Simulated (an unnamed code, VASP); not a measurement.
# Cr2CdSe4: VASP beside the unnamed code, part 2 of 2

One calculation is typed for both programs; each brings its own data sets and cutoff. How far apart do they land? The cell is taken from a series of VASP runs on this material, whose earlier steps may have relaxed, scaled or displaced it; both programs get it as it stands.

VASP 6.6.1 and the unnamed code.

So far. Step 2 (VASP: single point, PBE, DFT+U): The run ends at a pressure of 4.75 GPa, with forces up to 0.23 eV/Å.

In doubt: warnings of the run leave room for a lower electronic state, so energies may not be the lowest and differences between runs may mislead.

### 3. The unnamed code: single point, PBE, DFT+U

Level of this step: the unnamed code beside VASP: Kohn-Sham DFT, plane waves, PBE, DFT+U (unnamed code).

The unnamed code runs on its default PAW (the set named soft_2) files.

The same cell, functional, mesh and smearing now go to the unnamed code, which takes its cutoff from its data sets.

File input.yaml:

```yaml
crystal:
  lattice:
    - [0.0, 5.37, 5.37]
    - [5.37, 0.0, 5.37]
    - [5.37, 5.37, 0.0]
  atoms:
    - { symbol: Cr, position: [0.625, 0.625, 0.625], spin: 3.0 }
    - { symbol: Cr, position: [0.125, 0.625, 0.625], spin: 3.0 }
    - { symbol: Cr, position: [0.625, 0.625, 0.125], spin: 3.0 }
    - { symbol: Cr, position: [0.625, 0.125, 0.625], spin: -3.0 }
    - { symbol: Cd, position: [0.0, 0.0, 0.0] }
    - { symbol: Cd, position: [0.25, 0.25, 0.25] }
    - { symbol: Se, position: [0.3894, 0.3894, 0.3894] }
    - { symbol: Se, position: [0.4182, 0.8606, 0.8606] }
    - { symbol: Se, position: [0.3894, 0.3894, 0.8318] }
    - { symbol: Se, position: [0.8606, 0.4182, 0.8606] }
    - { symbol: Se, position: [0.8318, 0.3894, 0.3894] }
    - { symbol: Se, position: [0.8606, 0.8606, 0.8606] }
    - { symbol: Se, position: [0.3894, 0.8318, 0.3894] }
    - { symbol: Se, position: [0.8606, 0.8606, 0.4182] }
hamiltonian:
  xc: pbe
  pseudopotentials: { kind: paw }
  hubbard: { sites: [{ species: Cr, l: d, u_eff: 3.5 }] }
magnetization:
  spin_polarized: true
kpoints:
  mp_grid: { grid: [6, 6, 6] }
scf:
  occupations: { method: fermi_dirac, width: 0.1 }
  n_extra_bands: 15
output:
  forces: true
  stress: true
  eigenvalues: true
```

Started as:

```
$ dft run input.yaml --threads 4 --pin off --max-ram 9216MiB --backend cpu --events-out ev --progress --plain --runs-dir out
```

Numbers of over 12 decimals in the logs are rounded to 6 here.

The log of the run:

```text
Warning: the band count 127 (scf.n_extra_bands) hosts the net moment |M| = 6.0000 μB (N_el = 224) but caps the reachable moment at 2·n_bands − N_el = 30.0000 μB, below the 142 bands that the automatic rule leaves for it — a moment growing past the seed, or the majority channel's smearing tail, pins there with fewer empty majority states than that count leaves; raise or omit scf.n_extra_bands unless the cap is intended
Cr: projections on atomic orbitals take those of the free atom [Ne] 3s2 3p6 3d5 4s1, of charge +0.00 (hamiltonian.pseudopotentials.projection_atoms); the dataset's partial waves leave at most 7.0e-7 of an orbital's norm unspanned inside its sphere
Cd: projections on atomic orbitals take those of the free atom [Ar 3d10] 4s2 4p6 4d10 5s2, of charge +0.00 (hamiltonian.pseudopotentials.projection_atoms); the dataset's partial waves leave at most 1.3e-5 of an orbital's norm unspanned inside its sphere
Se: projections on atomic orbitals take those of the free atom [Ar] 3d10 4s2 4p4, of charge +0.00 (hamiltonian.pseudopotentials.projection_atoms); the dataset's partial waves leave at most 2.3e-6 of an orbital's norm unspanned inside its sphere
scf.n_extra_bands = 15 over 112 filled bands (N_el = 224.0): the run solves 127 bands
Engine: dft, aarch64-unknown-linux-gnu
Pseudopotentials: kind: paw
Pseudopotential: Cr, paw, valence charge 14, recommended cutoff 420 eV (normal), Cr.paw
Pseudopotential: Cd, paw, valence charge 20, recommended cutoff 420 eV (normal), Cd.paw
Pseudopotential: Se, paw, valence charge 16, recommended cutoff 420 eV (normal), Se.paw
Functional definition: PBE
  parameter kappa = 0.804
  parameter beta = 0.066725
  exchange = pbe_x(kappa = kappa, mu = beta*pi^2/3)
  correlation = pbe_c(beta = beta)
Crystal: 14 atoms, lattice volume = 309.708 Å³
Basis set: ecut = 420 eV, 5985 PW (Γ), exchange–correlation on 108×108×108 points (8 copies of the dense FFT grid, shifted against one another)
Bands: 127, of which v1, the nominal top of the filled ones, is band 112 counted from 1 (111 counted from 0)
Symmetry: 12 space group operations
Space group: R-3m (ITA 166), of the structure as read, at distance tolerance 6.8e-5 Å
Magnetic group: BNS 166.97 (UNI 1327), of the structure as read, at distance tolerance 6.8e-5 Å
k-points: 32 of 216
Non-local potential: Cr, projectors of the file, l = 0: 3, l = 1: 2, l = 2: 3, l = 3: 1
Non-local potential: Cd, projectors of the file, l = 0: 3, l = 1: 2, l = 2: 2, l = 3: 1
Non-local potential: Se, projectors of the file, l = 0: 2, l = 1: 2, l = 2: 3, l = 3: 1
PAW form: soft (Blöchl's): semilocal exchange-correlation on the pseudo side does not see the compensation charge
PAW one-centre angular grid: Cr, 590 points (default); XC on 64 Gauss nodes
PAW one-centre angular grid: Cd, 590 points (default); XC on 64 Gauss nodes
PAW one-centre angular grid: Se, 590 points (default); XC on 64 Gauss nodes
Initial density: superposition of atomic densities (chi_scale 0.1, normalization cell, long waves kept (reshape's long-wave potential 0.04 eV rms))
Starting moments: Σ|m| = 12 μB on 4 of 14 sites
Initial wavefunctions: pseudopotential atomic-orbital guess
Functional: x = pbe(κ = 0.804, μ = 0.219515), c = pbe(β = 0.066725)
SCF iter   1: F=—  HF=-73770.966016 eV  |F-HF|=—  |Δ(HF+E_count)|=         —  Δρ=3.63e-2 (↑3.63e-2 ↓3.07e-2)  dr2=9.78e0  dr2_m=1.18e0  M=6.164 μB ∫|m|=16.057 μB  β_m=1.00  ethr=3.10e-3  ⟨swp⟩=5.3  Hψ=26955  notcnv=0
preconditioner: auto → Kerker (q_TF=auto, 2.585 Å⁻¹)  [metal: Δε(μ)=0.006 eV  Ē_g=8.280 eV  σ=0.100 eV  W_gap=0.01  n_scr=88 (ndim 8)  ℏωp=20.7 eV  f_vac=0.055  D(μ)=3.09/eV (n_scr^D=14)]
spin=Collinear: Kerker preconditioning applied to the charge; magnetization (m = ρ↑ − ρ↓) channel mixes plain (no charge-response kernel on spin).
SCF iter   2: F=—  HF=-73771.429199 eV  |F-HF|=—  |Δ(HF+E_count)|=   4.63e-1  Δρ=1.78e-2 (↑1.78e-2 ↓1.66e-2)  dr2=3.15e0  dr2_m=5.44e-2  M=6.010 μB ∫|m|=16.438 μB  β_m=0.30  ethr=3.10e-3  ⟨swp⟩=2.0  Hψ=13199  notcnv=0  defer=57
SCF iter   3: F=—  HF=-73771.565844 eV  |F-HF|=—  |Δ(HF+E_count)|=   1.37e-1  Δρ=1.08e-2 (↑1.08e-2 ↓9.47e-3)  dr2=9.50e-1  dr2_m=4.10e-2  M=6.005 μB ∫|m|=16.317 μB  β_m=0.30  ethr=1.41e-3  ⟨swp⟩=2.3  Hψ=11712  notcnv=0  defer=58
SCF iter   4: F=—  HF=-73771.805626 eV  |F-HF|=—  |Δ(HF+E_count)|=   2.40e-1  Δρ=5.36e-3 (↑5.36e-3 ↓4.88e-3)  dr2=1.88e-1  dr2_m=1.73e-2  M=6.004 μB ∫|m|=16.272 μB  β_m=0.30  ethr=4.24e-4  ⟨swp⟩=2.6  Hψ=12274  notcnv=0  defer=58
SCF iter   5: F=—  HF=-73772.008920 eV  |F-HF|=—  |Δ(HF+E_count)|=   2.03e-1  Δρ=2.51e-3 (↑2.51e-3 ↓2.48e-3)  dr2=3.29e-2  dr2_m=1.32e-2  M=6.004 μB ∫|m|=16.184 μB  β_m=0.30  ethr=8.38e-5  ⟨swp⟩=2.1  Hψ=17085  notcnv=0  defer=157
SCF iter   6: F=—  HF=-73772.149716 eV  |F-HF|=—  |Δ(HF+E_count)|=   1.41e-1  Δρ=2.46e-3 (↑2.46e-3 ↓2.23e-3)  dr2=2.92e-2  dr2_m=1.17e-2  M=6.003 μB ∫|m|=16.104 μB  β_m=0.30  ethr=1.47e-5  ⟨swp⟩=1.8  Hψ=9124  notcnv=0  defer=168
SCF iter   7: F=—  HF=-73772.263145 eV  |F-HF|=—  |Δ(HF+E_count)|=   1.13e-1  Δρ=4.11e-3 (↑4.11e-3 ↓3.49e-3)  dr2=2.08e-1  dr2_m=2.45e-3  M=6.006 μB ∫|m|=16.210 μB  β_m=1.00  ethr=1.30e-5  ⟨swp⟩=2.2  Hψ=16001  notcnv=0  defer=181
[...]
SCF iter  17: F=—  HF=-73772.341166 eV  |F-HF|=—  |Δ(HF+E_count)|=   1.94e-3  Δρ=5.63e-4 (↑5.63e-4 ↓4.66e-4)  dr2=2.61e-4  dr2_m=7.19e-4  M=6.003 μB ∫|m|=15.659 μB  β_m=0.34  ethr=3.98e-8  ⟨swp⟩=2.0  Hψ=15298  notcnv=0  defer=238
SCF iter  18: F=—  HF=-73772.342172 eV  |F-HF|=—  |Δ(HF+E_count)|=   1.01e-3  Δρ=2.92e-4 (↑2.84e-4 ↓2.92e-4)  dr2=8.42e-6  dr2_m=2.32e-4  M=6.004 μB ∫|m|=15.621 μB  β_m=0.77  ethr=3.98e-8  ⟨swp⟩=2.1  Hψ=15033  notcnv=0  defer=238
SCF iter  19: F=—  HF=-73772.342874 eV  |F-HF|=—  |Δ(HF+E_count)|=   7.02e-4  Δρ=6.15e-5 (↑6.15e-5 ↓5.66e-5)  dr2=4.42e-5  dr2_m=8.17e-7  M=6.004 μB ∫|m|=15.548 μB  β_m=0.88  ethr=3.76e-9  ⟨swp⟩=3.0  Hψ=18162  notcnv=0  defer=238
SCF iter  20: F=—  HF=-73772.342872 eV  |F-HF|=—  |Δ(HF+E_count)|=   1.41e-6  Δρ=3.11e-5 (↑3.11e-5 ↓1.71e-5)  dr2=7.40e-6  dr2_m=3.88e-7  M=6.004 μB ∫|m|=15.545 μB  β_m=0.74  ethr=3.76e-9  ⟨swp⟩=2.0  Hψ=15135  notcnv=0  defer=232
SCF iter  21: F=—  HF=-73772.342871 eV  |F-HF|=—  |Δ(HF+E_count)|=   1.30e-6  Δρ=9.74e-6 (↑4.41e-6 ↓9.74e-6)  dr2=8.09e-7  dr2_m=3.54e-8  M=6.004 μB ∫|m|=15.545 μB  β_m=0.68  ethr=3.30e-9  ⟨swp⟩=2.0  Hψ=11482  notcnv=0  defer=232
iter 22 met the thresholds in force, and the SCF goes on: an eigenvalue changes by 0.83 meV, over its tolerance of 0.50 meV (output.eigenvalues, Limitations)
SCF iter  22: F=-73772.342871 eV  HF=-73772.342871 eV  |F-HF|=2.15e-8  |Δ(HF+E_count)|=   5.85e-8  Δρ=2.77e-6 (↑1.45e-6 ↓2.77e-6)  dr2=5.90e-8  dr2_m=2.96e-9  M=6.004 μB ∫|m|=15.545 μB  β_m=0.76  ethr=4.46e-11  ⟨swp⟩=6.8  Hψ=36129  notcnv=0
SCF iter  23: F=-73772.342871 eV  HF=-73772.342871 eV  |F-HF|=1.10e-8  |Δ(HF+E_count)|=   8.63e-9  Δρ=1.21e-6 (↑1.19e-6 ↓1.21e-6)  dr2=2.31e-8  dr2_m=8.35e-10  M=6.004 μB ∫|m|=15.545 μB  ethr=2.63e-11  ⟨swp⟩=1.6  Hψ=23759  notcnv=0
SCF 1 converged in 23 iterations: F = -73772.342871 eV  dr2 = 2.31e-8
  greatest PAW one-centre occupation: 1.000 electrons in one spin orbital (limit 2), on the Cd atom at site 5 (counted from 0), in its partial waves of l = 0
WARN: an SCF from ferromagnetic starting moments (3.27, 3.27, 3.27, 3.21, 0.00, 0.00, 0.00, 0.00, 0.00, 0.00, 0.00, 0.00, 0.00, 0.00 Bohr magnetons, atom by atom) was not made, by what the run has read of turns of its moments that order reads lower: the deck asks for what bars it, or types moments that do (magnetization.spin_polarized, in the input reference, names some of the keys), or the run goes by scf.lower_state_search: light, the default, which as a rule tries one only behind a close that has lost an order of both signs, or on which an open d or half-filled 4f shell of a PAW file has lost a moment that was set nearer to Hund's than to what is left; [rest of the remark cut]
SCF converged after 23 iterations
an eigenvalue changed by more than its tolerance at an iteration that met the thresholds in force, so the SCF went on 1 time: the last check found none over its tolerance
Magnetization: 6.0036 μB (115.0018 up, 108.9982 down)
Absolute magnetization: 15.5168 μB (∫|ρ↑−ρ↓|, with the PAW one-centre terms)
Spin contamination: 3.8818 ħ² per cell (⟨S²⟩ above its minimum at these occupations)
Per-site moments (μB) at R_I (Å): [(3.112683, 1.047659), (3.112683, 1.047659), (3.112683, 1.047659), (-3.047600, 1.047659), (-0.00451475, 1.069674), (-0.00451475, 1.069674), (-0.064928, 1.047659), (-0.064928, 1.047659), (-0.064928, 1.047659), (-0.177493, 1.047659), (-0.064928, 1.047659), (-0.064928, 1.047659), (-0.177493, 1.047659), (-0.064928, 1.047659)]
Free energy (F): -73772.342871 eV
Harris-Foulkes:  -73772.342871 eV  (|F-HF|=1.10e-8)
Internal energy: -73772.327734 eV  (E = F + TS)
E sigma→0 (E₀):  -73772.335303 eV
Entropy (-TS):   -0.015137 eV (-1.081 meV/atom)
Fermi energy:    9.820801 eV
--- Per-component energies (eV) ---
  E_band       = -4917.515551
  E_kinetic    = 3331.029856
  E_local      = -33699.690026  (includes V_loc(G=0)·N_el)
  E_nonlocal   = -4371.818034
  E_hartree    = 16038.044321
  E_xc         = -1745.565789
  E_vxc        = -1940.743963  (∫ρ·V_xc dr)
  E_hubbard    = 7.200800  (on-site DFT+U / exact-exchange correction)
  E_vhub       = -18.593365  (the Hubbard potential's part of the band-sum identity)
  E_paw        = -28245.279202  (= ΣΔE_a)
  E_vpaw       = -293.797091  (= ΣTr[D̂ρ^β])
  E_aug_tail   = -0.003346  (compensation charges beyond the density's cutoff)
  E_ewald      = -25086.246314
  E_smearing   = -0.015137  (= −TS)
  E_closure    = 0.000000  (closes the sum)
  Σ components = -73772.342871   (vs F -73772.342871, Δ=0.00e0)
--- Forces (eV/Å), atoms counted from 1 ---
  atom   1  Cr     0.00000000    -0.00000000    -0.00000000
  atom   2  Cr     0.00000000    -0.00000000     0.00000000
  atom   3  Cr     0.00000000    -0.00000000     0.00000000
  atom   4  Cr     0.00000000     0.00000000     0.00000000
  atom   5  Cd    -0.01563284     0.01563284    -0.01563284
  atom   6  Cd     0.01563284    -0.01563284     0.01563284
  atom   7  Se    -0.10918745    -0.10613321    -0.10918745
  atom   8  Se     0.10918745    -0.10918745    -0.10613321
  atom   9  Se     0.10613321     0.10918745    -0.10918745
  atom  10  Se    -0.05359261     0.05359261    -0.05359261
  atom  11  Se    -0.10918745     0.10918745     0.10613321
  atom  12  Se     0.10918745     0.10613321     0.10918745
  atom  13  Se     0.05359261    -0.05359261     0.05359261
  atom  14  Se    -0.10613321    -0.10918745     0.10918745
  max |Σ_I F_I| component: 6.94e-17 eV/Å
--- Stress (GPa, compression-positive) ---
        4.696867       0.141683      -0.141683
        0.141683       4.696867       0.141683
       -0.141683       0.141683       4.696867
  P = ⅓ Tr σ = 4.6969 GPa (46.969 kbar)
--- Band table (eV; the first three rows and the last of 64) ---
  k-point 0 ↑: bands = [... 108 lower, 8.0487, 8.0487, 8.2905, 8.2905, 9.5890, 9.5890, 9.5924, 11.0801, ... 11 higher]
  k-point 1 ↑: bands = [... 108 lower, 8.0179, 8.1121, 8.1642, 8.2974, 9.0244, 9.5430, 9.5564, 10.9019, ... 11 higher]
  k-point 2 ↑: bands = [... 108 lower, 7.9369, 8.1124, 8.2436, 8.2629, 8.4743, 9.3402, 9.3846, 10.5747, ... 11 higher]
  k-point 31 ↓: bands = [... 108 lower, 8.7460, 10.5796, 10.9894, 12.2992, 12.3528, 12.5732, 12.7338, 12.9218, ... 11 higher]
Occupation matrices written to <dir>
```

It took 2.1 min on 4 threads of Arm Neoverse V1, shared host; peak memory 2.9 GiB; 8.3 min of CPU time.

The column dr2 measures how far the density is from self-consistency, as an energy; F and HF (Harris–Foulkes) agree once it is small.

The run ends at a pressure of 4.70 GPa, with forces up to 0.19 eV/Å.

### 4. Differences

Known differences besides the potentials themselves: U acts on the PAW sphere in VASP and on atomic orbitals in the unnamed code, so only states and trends compare; the data sets hold 224 valence electrons in the unnamed code (default PAW (the set named soft_2) files) and 120 in VASP; the cutoff is 420 eV in the unnamed code and 350 eV in VASP (PREC = Normal); site moments are counted in spheres of each program's own size. Total energies have different zeros and are not compared.

Both answers:

| quantity | unnamed code | VASP | difference |
| --- | --- | --- | --- |
| pressure (GPa) | 4.70 | 4.75 | -0.06 |
| gap on the k mesh (eV) | 0.370 | 0.623 | -0.252 |
| total moment (μB) | 6.00 | 6.00 | 0.00 |
| moment on Cr1 (μB) | 3.11 | 3.21 | -0.09 |
| moment on Cr2 (μB) | 3.11 | 3.21 | -0.09 |
| moment on Cr3 (μB) | 3.11 | 3.21 | -0.09 |
| moment on Cr4 (μB) | -3.05 | -3.13 | +0.08 |
| moment on Se10 (μB) | -0.18 | -0.15 | -0.03 |
| moment on Se13 (μB) | -0.18 | -0.15 | -0.03 |
| moment on Se7 (μB) | -0.07 | -0.05 | -0.01 |
| moment on Se8 (μB) | -0.07 | -0.05 | -0.01 |

Forces on 8 of the 14 atoms, those with the largest forces and the largest differences (eV/Å; atoms numbered as in POSCAR):

| atom | unnamed code x, y, z | VASP x, y, z |
| --- | --- | --- |
| Se7 | -0.109, -0.106, -0.109 | -0.132, -0.137, -0.132 |
| Se8 | 0.109, -0.109, -0.106 | 0.132, -0.132, -0.137 |
| Se9 | 0.106, 0.109, -0.109 | 0.137, 0.132, -0.132 |
| Se10 | -0.054, 0.054, -0.054 | -0.091, 0.091, -0.091 |
| Se11 | -0.109, 0.109, 0.106 | -0.132, 0.132, 0.137 |
| Se12 | 0.109, 0.106, 0.109 | 0.132, 0.137, 0.132 |
| Se13 | 0.054, -0.054, 0.054 | 0.091, -0.091, 0.091 |
| Se14 | -0.106, -0.109, 0.109 | -0.137, -0.132, 0.132 |

The forces differ by 22 meV/Å r.m.s., which is 23.4 % of the r.m.s. force of 0.09 eV/Å (both taken over all components). A gap on the mesh is an upper bound, since the band edges may lie between its points. The unnamed code's pressure holds a Pulay correction of 0.03 GPa; VASP's holds none.

### 5. Outcome

```yaml
r_m_s_force_difference_single_point_pbe_dft_u: 22 meV/Å
difference_in_gap_on_the_k_mesh_single_point_pbe_dft_u: -0.25 eV
```

In words: The difference in gap on the k mesh is -0.25 eV (single point, PBE, DFT+U). How closely two codes agree says nothing of how well the functional describes the real material.

[Lines on the potential files, build, host, timing and source positions are cut from VASP's logs without a mark.]

[Logs are printed without paths, hosts, clocks, repeated set-up lines and the standing remarks that a program may print on its own settings, such as how far it seeks lower states.]

[Hosts, paths, dates, database ids (printed as entryN), source tags and the programs' standing remarks are cut or masked in the printed files.]
